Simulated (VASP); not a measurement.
# A VASP study of Ba2TeSe (RPBE): structure first, properties next, part 3 of 5

What structure does Ba2TeSe take at this level, and what are its properties? The cell is invented: it takes the structure of a Materials Project entry for TePb2Se (space group 166 there), with some of its atoms replaced by other elements, volume scaled by an estimate. It may not be a known or stable phase.

VASP 6.6.1, plane waves and PAW; the level of theory is named at each step.

So far, gap on the k-mesh (eV): step 2 (rough relaxation of the start cell) 1.86; step 3 (full relaxation (RPBE)) 1.95. The relaxed cell has a = 4.932, c = 24.229 Å (conventional setting).

## 5. Band structure (RPBE)

Level of this step: RPBE; plane waves and PAW (Ba_sv, Te, Se); invented cell (VASP).

The mesh alone shows little of the dispersion and can miss band extrema, so KPOINTS_OPT adds a path through the symmetry points after the self-consistent cycle.

Contents of INCAR:

```
SYSTEM = Ba2TeSe
PREC = Accurate
ENCUT = 400
EDIFF = 1E-06
NELM = 100
ISMEAR = 0
SIGMA = 0.05
LREAL = .FALSE.
ALGO = Normal
GGA = RP
NBANDS = 30
LORBIT = 11
LWAVE = .FALSE.
LCHARG = .FALSE.
KPAR = 2
```

Contents of POSCAR:

```
Ba2TeSe
1.0
    2.4661263638      1.4238183138      8.0763280829
   -2.4661263638      1.4238183138      8.0763280829
    0.0000000000     -2.8476366275      8.0763280829
Ba Te Se
2 1 1
Direct
    0.7453535018      0.7453535018      0.7453535018
    0.2546464982      0.2546464982      0.2546464982
    0.5000000000      0.5000000000      0.5000000000
    0.0000000000      0.0000000000      0.0000000000
```

Contents of KPOINTS:

```
Automatic mesh
0
Gamma
5 5 5
0 0 0
```

Contents of KPOINTS_OPT:

```
Line mode
16
Line-mode
Reciprocal
  0.00000000   0.00000000   0.00000000 GAMMA
  0.50000000   0.00000000   0.00000000 L

  0.50000000   0.00000000   0.00000000 L
  0.50000000   0.18738668  -0.18738668 B1

  0.81261332   0.50000000   0.18738668 B
  0.50000000   0.50000000   0.50000000 Z

  0.50000000   0.50000000   0.50000000 Z
  0.00000000   0.00000000   0.00000000 GAMMA

  0.00000000   0.00000000   0.00000000 GAMMA
  0.34369334   0.00000000  -0.34369334 X

  0.65630666   0.34369334   0.00000000 Q
  0.50000000   0.50000000   0.00000000 F

  0.50000000   0.50000000   0.00000000 F
  0.65630666   0.65630666   0.18738668 P1

  0.65630666   0.65630666   0.18738668 P1
  0.50000000   0.50000000   0.50000000 Z

  0.50000000   0.00000000   0.00000000 L
  0.81261332   0.34369334   0.34369334 P
```

The projector-augmented-wave data sets are Ba_sv, Te and Se (PBE family, release 64).

Run with:

```bash
$ mpirun -np 2 vasp_std
```

The program printed:

```text
[... set-up lines as in an earlier step ...]
 entering main loop
       N       E                     dE             d eps       ncg     rms          rms(c)
DAV:   1     0.172117464080E+03    0.17212E+03   -0.10778E+04  1140   0.722E+02
DAV:   2    -0.525385396593E+01   -0.17737E+03   -0.16615E+03  1534   0.164E+02
DAV:   3    -0.169455073710E+02   -0.11692E+02   -0.11597E+02  1502   0.430E+01
DAV:   4    -0.173387100342E+02   -0.39320E+00   -0.39252E+00  1732   0.670E+00
DAV:   5    -0.173408823425E+02   -0.21723E-02   -0.21722E-02  1452   0.554E-01    0.515E+00
DAV:   6    -0.169162002110E+02    0.42468E+00   -0.49259E-01  1460   0.286E+00    0.332E+00
DAV:   7    -0.169596997873E+02   -0.43500E-01   -0.44202E-01  1510   0.242E+00    0.145E+00
DAV:   8    -0.169912650573E+02   -0.31565E-01   -0.59380E-02  1296   0.108E+00    0.342E-01
DAV:   9    -0.169962139683E+02   -0.49489E-02   -0.77814E-03  1456   0.434E-01    0.157E-01
DAV:  10    -0.169990868766E+02   -0.28729E-02   -0.30838E-03  1314   0.226E-01    0.656E-02
DAV:  11    -0.169999169918E+02   -0.83012E-03   -0.11248E-03  1452   0.135E-01    0.448E-02
DAV:  12    -0.169999779058E+02   -0.60914E-04   -0.13148E-04  1492   0.437E-02    0.209E-02
DAV:  13    -0.169999904794E+02   -0.12574E-04   -0.37881E-05  1338   0.214E-02    0.507E-03
DAV:  14    -0.169999914265E+02   -0.94710E-06   -0.99484E-07  1302   0.375E-03
   1 F= -.16999991E+02 E0= -.16999991E+02  d E =-.411164E-17
 Start KPOINTS_OPT (optional k-point list driver)
k-point batch [1-19\144]
       N       E                     dE             ncg
DAV:   1    -0.130505690679E+04   -0.89135E+04     1140
DAV:   2    -0.462889695374E+04   -0.33238E+04     1550
DAV:   3    -0.485560066031E+04   -0.22670E+03     1490
DAV:   4    -0.486456612104E+04   -0.89655E+01     1706
DAV:   5    -0.486463868082E+04   -0.72560E-01     1448
DAV:   6    -0.486464105838E+04   -0.23776E-02     1582
DAV:   7    -0.486464115515E+04   -0.96763E-04     1386
DAV:   8    -0.486464116157E+04   -0.64283E-05     1050
DAV:   9    -0.486464116170E+04   -0.12620E-06      860
[...]
k-point batch [134-144\144]
       N       E                     dE             ncg
DAV:   1     0.338708851171E+04   -0.87594E+04      660
DAV:   2     0.147525051041E+04   -0.19118E+04      886
DAV:   3     0.134303110207E+04   -0.13222E+03      892
DAV:   4     0.133821791194E+04   -0.48132E+01     1034
DAV:   5     0.133818525478E+04   -0.32657E-01      848
DAV:   6     0.133818473074E+04   -0.52404E-03      994
DAV:   7     0.133818472549E+04   -0.52509E-05      816
DAV:   8     0.133818472533E+04   -0.16055E-06      698
```

Run time: 3.8 min. Hardware: 2 MPI ranks of Intel Xeon 6975P-C (Granite Rapids), shared host; peak memory 0.87 GiB.

Parts of OUTCAR (step 5):

```text
   k-points           NKPTS =     19   k-points in BZ     NKDIM =     19   number of bands    NBANDS=     30

   NELECT =      32.0000    total number of electrons

 E-fermi :   1.8802

 k-point     1 :       0.0000    0.0000    0.0000
  band No.  band energies     occupation
    ...
     12       0.4629      2.00000
     13       0.4629      2.00000
     14       1.4835      2.00000
     15       1.5959      2.00000
     16       1.5959      2.00000
     17       4.3105      0.00000
     18       4.8099      0.00000
     19       4.8099      0.00000
     20       4.8114      0.00000
     21       5.4038      0.00000
    ...

  Total       -0.0058732     -0.0058732      0.0232494      0.0000000      0.0000000      0.0000000
  in kB       -0.0553033     -0.0553033      0.2189211      0.0000000      0.0000000      0.0000000
  external PRESSURE =       0.0361048 kB  Pullay stress =       0.0000000 kB

 POSITION                                       TOTAL-FORCE (eV/Angst)
 -----------------------------------------------------------------------------------
      0.00000      0.00000     18.05916         0.000000      0.000000      0.008601
      0.00000      0.00000      6.16983         0.000000     -0.000000     -0.008601
      0.00000      0.00000     12.11449        -0.000000     -0.000000      0.000000
      0.00000      0.00000      0.00000         0.000000      0.000000      0.000000
 -----------------------------------------------------------------------------------
    total drift:                               -0.000000     -0.000000      0.000000

  FREE ENERGIE OF THE ION-ELECTRON SYSTEM (eV)
  ---------------------------------------------------
  free  energy   TOTEN  =       -16.9999914265 eV

  energy  without entropy=      -16.9999914265  energy(sigma->0) =      -16.99999143

[... 8 parts as in an earlier step ...]

[... 8 further parts left out ...]
```

Spin-orbit coupling is off here; with elements this heavy it splits and shifts levels by tenths of an eV or more.

This step gave:

```yaml
scf_cycles: 14
bands: 30
fermi_energy: 1.880 eV
pressure: 0.003610 GPa
least_gap_on_mesh_and_path: 1.859 eV
least_direct_gap_on_mesh_and_path: 2.193 eV
conduction_bottom_at_k: 0.5, 0.5, 0
least_direct_gap_at_k: 0.5, 0.5, 0
```

The electronic bands at the labelled points (eV, zero at the valence-band top; v1 is the highest filled band, c1 the lowest empty one):

| point | v4 | v3 | v2 | v1 | c1 | c2 | c3 | c4 |
| --- | --- | --- | --- | --- | --- | --- | --- | --- |
| Γ | -1.13 | -0.11 | 0.00 | 0.00 | 2.71 | 3.21 | 3.21 | 3.22 |
| 0.47 of the way | -1.05 | -0.85 | -0.46 | -0.28 | 2.90 | 3.52 | 3.90 | 4.04 |
| L | -1.01 | -0.98 | -0.88 | -0.53 | 2.84 | 3.03 | 4.78 | 5.13 |
| 0.53 of the way | -1.00 | -0.99 | -0.79 | -0.71 | 3.37 | 3.65 | 4.08 | 4.33 |
| B1 | -1.01 | -0.88 | -0.88 | -0.83 | 3.25 | 3.47 | 4.36 | 4.63 |
| jump to B | -1.01 | -0.88 | -0.88 | -0.83 | 3.25 | 3.47 | 4.36 | 4.63 |
| 0.47 of the way | -1.00 | -0.60 | -0.58 | -0.52 | 2.72 | 2.89 | 4.07 | 4.42 |
| Z | -0.94 | -0.94 | -0.35 | -0.35 | 3.30 | 3.41 | 3.79 | 3.79 |
| 0.47 of the way | -1.04 | -0.59 | -0.18 | -0.18 | 3.17 | 3.37 | 3.42 | 3.42 |
| Γ | -1.13 | -0.11 | 0.00 | 0.00 | 2.71 | 3.21 | 3.21 | 3.22 |
| 0.47 of the way | -1.03 | -0.88 | -0.70 | -0.37 | 3.37 | 3.56 | 3.70 | 3.96 |
| X | -0.99 | -0.91 | -0.87 | -0.83 | 3.26 | 3.81 | 3.94 | 4.76 |
| jump to Q | -0.99 | -0.91 | -0.87 | -0.83 | 3.26 | 3.81 | 3.94 | 4.76 |
| 0.47 of the way | -1.06 | -0.97 | -0.72 | -0.59 | 2.34 | 4.08 | 4.44 | 5.07 |
| F | -1.09 | -1.02 | -0.42 | -0.33 | 1.86 | 4.45 | 4.63 | 4.70 |
| 0.47 of the way | -1.10 | -1.03 | -0.43 | -0.34 | 1.88 | 4.39 | 4.64 | 4.65 |
| P1 | -1.10 | -1.04 | -0.48 | -0.36 | 1.97 | 4.24 | 4.56 | 4.66 |
| 0.47 of the way | -1.04 | -0.63 | -0.48 | -0.31 | 2.36 | 3.61 | 3.88 | 4.02 |
| Z | -0.94 | -0.94 | -0.35 | -0.35 | 3.30 | 3.41 | 3.79 | 3.79 |
| jump to L | -1.01 | -0.98 | -0.88 | -0.53 | 2.84 | 3.03 | 4.78 | 5.13 |
| 0.47 of the way | -1.03 | -1.03 | -0.74 | -0.47 | 2.38 | 3.58 | 4.69 | 4.97 |
| P | -1.10 | -1.04 | -0.48 | -0.36 | 1.97 | 4.24 | 4.56 | 4.66 |

Of the projections kept (Ba, Te, Se), the largest for each band there; the rest of the weight can lie on other orbitals:

| point | v4 | v3 | v2 | v1 | c1 | c2 | c3 | c4 |
| --- | --- | --- | --- | --- | --- | --- | --- | --- |
| Γ | Se 0.66 | Se 0.50 | Te 0.69 | Te 0.69 | Ba 0.47 | Ba 0.94 | Ba 0.94 | Ba 0.93 |
| L | Se 0.85 | Se 0.86 | Te 0.82 | Te 0.85 | Ba 0.88 | Ba 0.79 | Ba 0.73 | Ba 0.75 |
| B1 | Se 0.74 | Se 0.52 | Te 0.64 | Te 0.78 | Ba 0.82 | Ba 0.82 | Ba 0.81 | Ba 0.82 |
| B | Se 0.74 | Se 0.52 | Te 0.64 | Te 0.78 | Ba 0.82 | Ba 0.82 | Ba 0.81 | Ba 0.82 |
| Z | Se 0.87 | Se 0.87 | Te 0.85 | Te 0.85 | Ba 0.81 | Ba 0.87 | Ba 0.95 | Ba 0.95 |
| Γ | Se 0.66 | Se 0.50 | Te 0.69 | Te 0.69 | Ba 0.47 | Ba 0.94 | Ba 0.94 | Ba 0.93 |

The path lowers the gap by 0.09 eV against the mesh alone, so a band edge lies off the mesh.

## 6. Density of states (RPBE)

Here the states are counted by energy and projected on the atoms. The mesh is finer than in the run before.

Edit INCAR of step 5 so:

```diff
@@ -5,3 +5,3 @@
 NELM = 100
-ISMEAR = 0
+ISMEAR = -5
 SIGMA = 0.05
@@ -15 +15,2 @@
 KPAR = 2
+NEDOS = 2001
```

POSCAR is that of step 5.

Contents of KPOINTS:

```
Automatic mesh
0
Gamma
7 7 7
0 0 0
```

Run with:

```bash
$ mpirun -np 2 vasp_std
```

The program printed:

```text
[... set-up lines as in an earlier step ...]
 entering main loop
       N       E                     dE             d eps       ncg     rms          rms(c)
DAV:   1     0.172056847607E+03    0.17206E+03   -0.10746E+04  2640   0.723E+02
DAV:   2    -0.517652045403E+01   -0.17723E+03   -0.16561E+03  3592   0.163E+02
DAV:   3    -0.169709758983E+02   -0.11794E+02   -0.11693E+02  3496   0.433E+01
DAV:   4    -0.173383999916E+02   -0.36742E+00   -0.36692E+00  3944   0.660E+00
DAV:   5    -0.173414900855E+02   -0.30901E-02   -0.30898E-02  3392   0.591E-01    0.515E+00
DAV:   6    -0.169173084443E+02    0.42418E+00   -0.49371E-01  3382   0.286E+00    0.332E+00
DAV:   7    -0.169607917980E+02   -0.43483E-01   -0.44106E-01  3498   0.242E+00    0.146E+00
DAV:   8    -0.169923587978E+02   -0.31567E-01   -0.59412E-02  3032   0.108E+00    0.341E-01
DAV:   9    -0.169972852284E+02   -0.49264E-02   -0.77456E-03  3306   0.433E-01    0.157E-01
DAV:  10    -0.170001363888E+02   -0.28512E-02   -0.29952E-03  2982   0.223E-01    0.680E-02
DAV:  11    -0.170010163768E+02   -0.87999E-03   -0.12047E-03  3270   0.141E-01    0.453E-02
DAV:  12    -0.170010746436E+02   -0.58267E-04   -0.13310E-04  3482   0.446E-02    0.226E-02
DAV:  13    -0.170010862909E+02   -0.11647E-04   -0.37573E-05  3072   0.214E-02    0.564E-03
DAV:  14    -0.170010873095E+02   -0.10186E-05   -0.10410E-06  3050   0.397E-03    0.244E-03
DAV:  15    -0.170010885711E+02   -0.12616E-05   -0.22051E-06  2732   0.567E-03    0.176E-03
DAV:  16    -0.170010885619E+02    0.92198E-08   -0.18557E-07  2164   0.203E-03
   1 F= -.17001089E+02 E0= -.17001089E+02  d E =0.000000E+00
```

It took 1.7 min on 2 MPI ranks; peak memory 1 GiB; 3.4 min of CPU time.

From OUTCAR (step 6):

```text
   k-points           NKPTS =     44   k-points in BZ     NKDIM =     44   number of bands    NBANDS=     30

   NELECT =      32.0000    total number of electrons

 E-fermi :   1.6084

 k-point     1 :       0.0000    0.0000    0.0000
  band No.  band energies     occupation
    ...
     12       0.4624      2.00000
     13       0.4624      2.00000
     14       1.4829      2.00000
     15       1.5952      2.00000
     16       1.5952      2.00000
     17       4.3105      0.00000
     18       4.8097      0.00000
     19       4.8097      0.00000
     20       4.8111      0.00000
     21       5.4037      0.00000
    ...

  Total       -0.0157219     -0.0157219      0.0216757      0.0000000      0.0000000      0.0000000
  in kB       -0.1480404     -0.1480404      0.2041030      0.0000000      0.0000000      0.0000000
  external PRESSURE =      -0.0306593 kB  Pullay stress =       0.0000000 kB

 POSITION                                       TOTAL-FORCE (eV/Angst)
 -----------------------------------------------------------------------------------
      0.00000      0.00000     18.05916        -0.000000      0.000000      0.007605
      0.00000      0.00000      6.16983        -0.000000     -0.000000     -0.007605
      0.00000      0.00000     12.11449         0.000000     -0.000000      0.000000
      0.00000      0.00000      0.00000        -0.000000     -0.000000     -0.000000
 -----------------------------------------------------------------------------------
    total drift:                               -0.000000     -0.000000      0.000000

  FREE ENERGIE OF THE ION-ELECTRON SYSTEM (eV)
  ---------------------------------------------------
  free  energy   TOTEN  =       -17.0010885619 eV

  energy  without entropy=      -17.0010885619  energy(sigma->0) =      -17.00108856

[... 6 parts as in an earlier step ...]

[... 10 further parts left out ...]
```

Numbers from this step:

```yaml
scf_cycles: 16
irreducible_k_points: 44
fermi_energy: 1.608 eV
pressure: -0.003066 GPa
conduction_bottom_at_k: -0.4286, -0.4286, 0.1429
least_direct_gap_at_k: -0.4286, -0.4286, 0.1429
gap_on_the_k_mesh: 1.907 eV
least_direct_gap_on_the_k_mesh: 2.236 eV
```

The density of states has structure finer than the step of the table below, so its rows give means over 0.5 eV, whole bins alone (the curve runs from -12.0 to 4.48 eV). Peaks (eV: height): total -10.54: 22.0, -8.88: 20.1, -1.61: 11.1, -1.05: 21.2; Ba d -1.05: 1.17; Se p -1.61: 2.54, -1.05: 7.57; Te p -1.61: 1.15, -1.37: 0.923, -0.74: 2.78, -0.50: 2.59; Ba p -10.54: 2.98, -8.88: 1.05, -1.05: 0.372.

States under -12.0 eV and over 4.5 eV are left out. Density of states against energy, zero at the valence-band top; means over each step; 7 of 8 lines; values in states/eV/cell:

| energy (eV) | total | Ba d | Se p | Te p | Ba p | Ba s | Se s |
| --- | --- | --- | --- | --- | --- | --- | --- |
| -11.0 | 1.1e-4 | 0 | 0 | 0 | 1.2e-5 | 0 | 7.0e-5 |
| -10.5 | 3.99 | 0.0110 | 0 | 6.2e-4 | 0.539 | 0.00444 | 2.52 |
| -10.0 | 0 | 0 | 0 | 0 | 0 | 0 | 0 |
| -9.5 | 0 | 0 | 0 | 0 | 0 | 0 | 0 |
| -9.0 | 3.99 | 0.0157 | 5.7e-4 | 1.6e-5 | 0.213 | 0.00518 | 0.00855 |
| -8.5 | 0 | 0 | 0 | 0 | 0 | 0 | 0 |
| -8.0 | 0 | 0 | 0 | 0 | 0 | 0 | 0 |
| -7.5 | 0 | 0 | 0 | 0 | 0 | 0 | 0 |
| -7.0 | 0 | 0 | 0 | 0 | 0 | 0 | 0 |
| -6.5 | 0 | 0 | 0 | 0 | 0 | 0 | 0 |
| -6.0 | 0 | 0 | 0 | 0 | 0 | 0 | 0 |
| -5.5 | 0 | 0 | 0 | 0 | 0 | 0 | 0 |
| -5.0 | 0 | 0 | 0 | 0 | 0 | 0 | 0 |
| -4.5 | 0 | 0 | 0 | 0 | 0 | 0 | 0 |
| -4.0 | 0 | 0 | 0 | 0 | 0 | 0 | 0 |
| -3.5 | 0 | 0 | 0 | 0 | 0 | 0 | 0 |
| -3.0 | 0 | 0 | 0 | 0 | 0 | 0 | 0 |
| -2.5 | 0 | 0 | 0 | 0 | 0 | 0 | 0 |
| -2.0 | 0.788 | 0.0199 | 0.157 | 0.0913 | 0.00493 | 0.0239 | 4.3e-4 |
| -1.5 | 5.66 | 0.165 | 1.32 | 0.620 | 0.0741 | 0.122 | 0.00388 |
| -1.0 | 9.95 | 0.469 | 2.51 | 1.35 | 0.215 | 0.0220 | 0.00238 |
| -0.5 | 7.10 | 0.247 | 0.755 | 2.07 | 0.148 | 0.0102 | 0.00249 |
| 0.0 | 0.444 | 0.0118 | 0.0503 | 0.143 | 0.00567 | 1.4e-4 | 3.4e-5 |
| 0.5 | 0 | 0 | 0 | 0 | 0 | 0 | 0 |
| 1.0 | 0 | 0 | 0 | 0 | 0 | 0 | 0 |
| 1.5 | 0 | 0 | 0 | 0 | 0 | 0 | 0 |
| 2.0 | 0.300 | 0.0848 | 0.00272 | 0.00273 | 1.1e-4 | 1.2e-4 | 3.6e-5 |
| 2.5 | 1.51 | 0.441 | 0.0219 | 0.0197 | 0.00155 | 0.00193 | 9.7e-4 |
| 3.0 | 2.31 | 0.667 | 0.0413 | 0.0333 | 0.00588 | 0.0203 | 0.0132 |
| 3.5 | 3.94 | 1.15 | 0.0906 | 0.0588 | 0.0215 | 0.0476 | 0.0354 |
| 4.0 | 4.34 | 1.43 | 0.0820 | 0.0635 | 0.0314 | 0.0644 | 0.0511 |

The gap on this mesh is 1.91 eV, over the 1.86 eV of the band run, since this mesh misses a band edge. In the top eV of the valence band the largest shares in the PAW spheres are Te p 26 % and Se p 13 %. The rest lies in smaller channels or between the spheres.

(Continued in part 4 of 5.)

[Lines on the potential files, build, host, timing and source positions are cut from VASP's logs without a mark.]

[Logs are printed without paths, hosts, clocks, repeated set-up lines and the standing remarks that a program may print on its own settings, such as how far it seeks lower states.]

[Hosts, paths, dates, database ids (printed as entryN), source tags and the programs' standing remarks are cut or masked in the printed files.]

[A measured line is paired with the nearest computed mode of its activity, which favours agreement.]

[In band tables of VASP the shares of atoms and orbitals are scaled to a sum of 1 inside the atoms' spheres.]
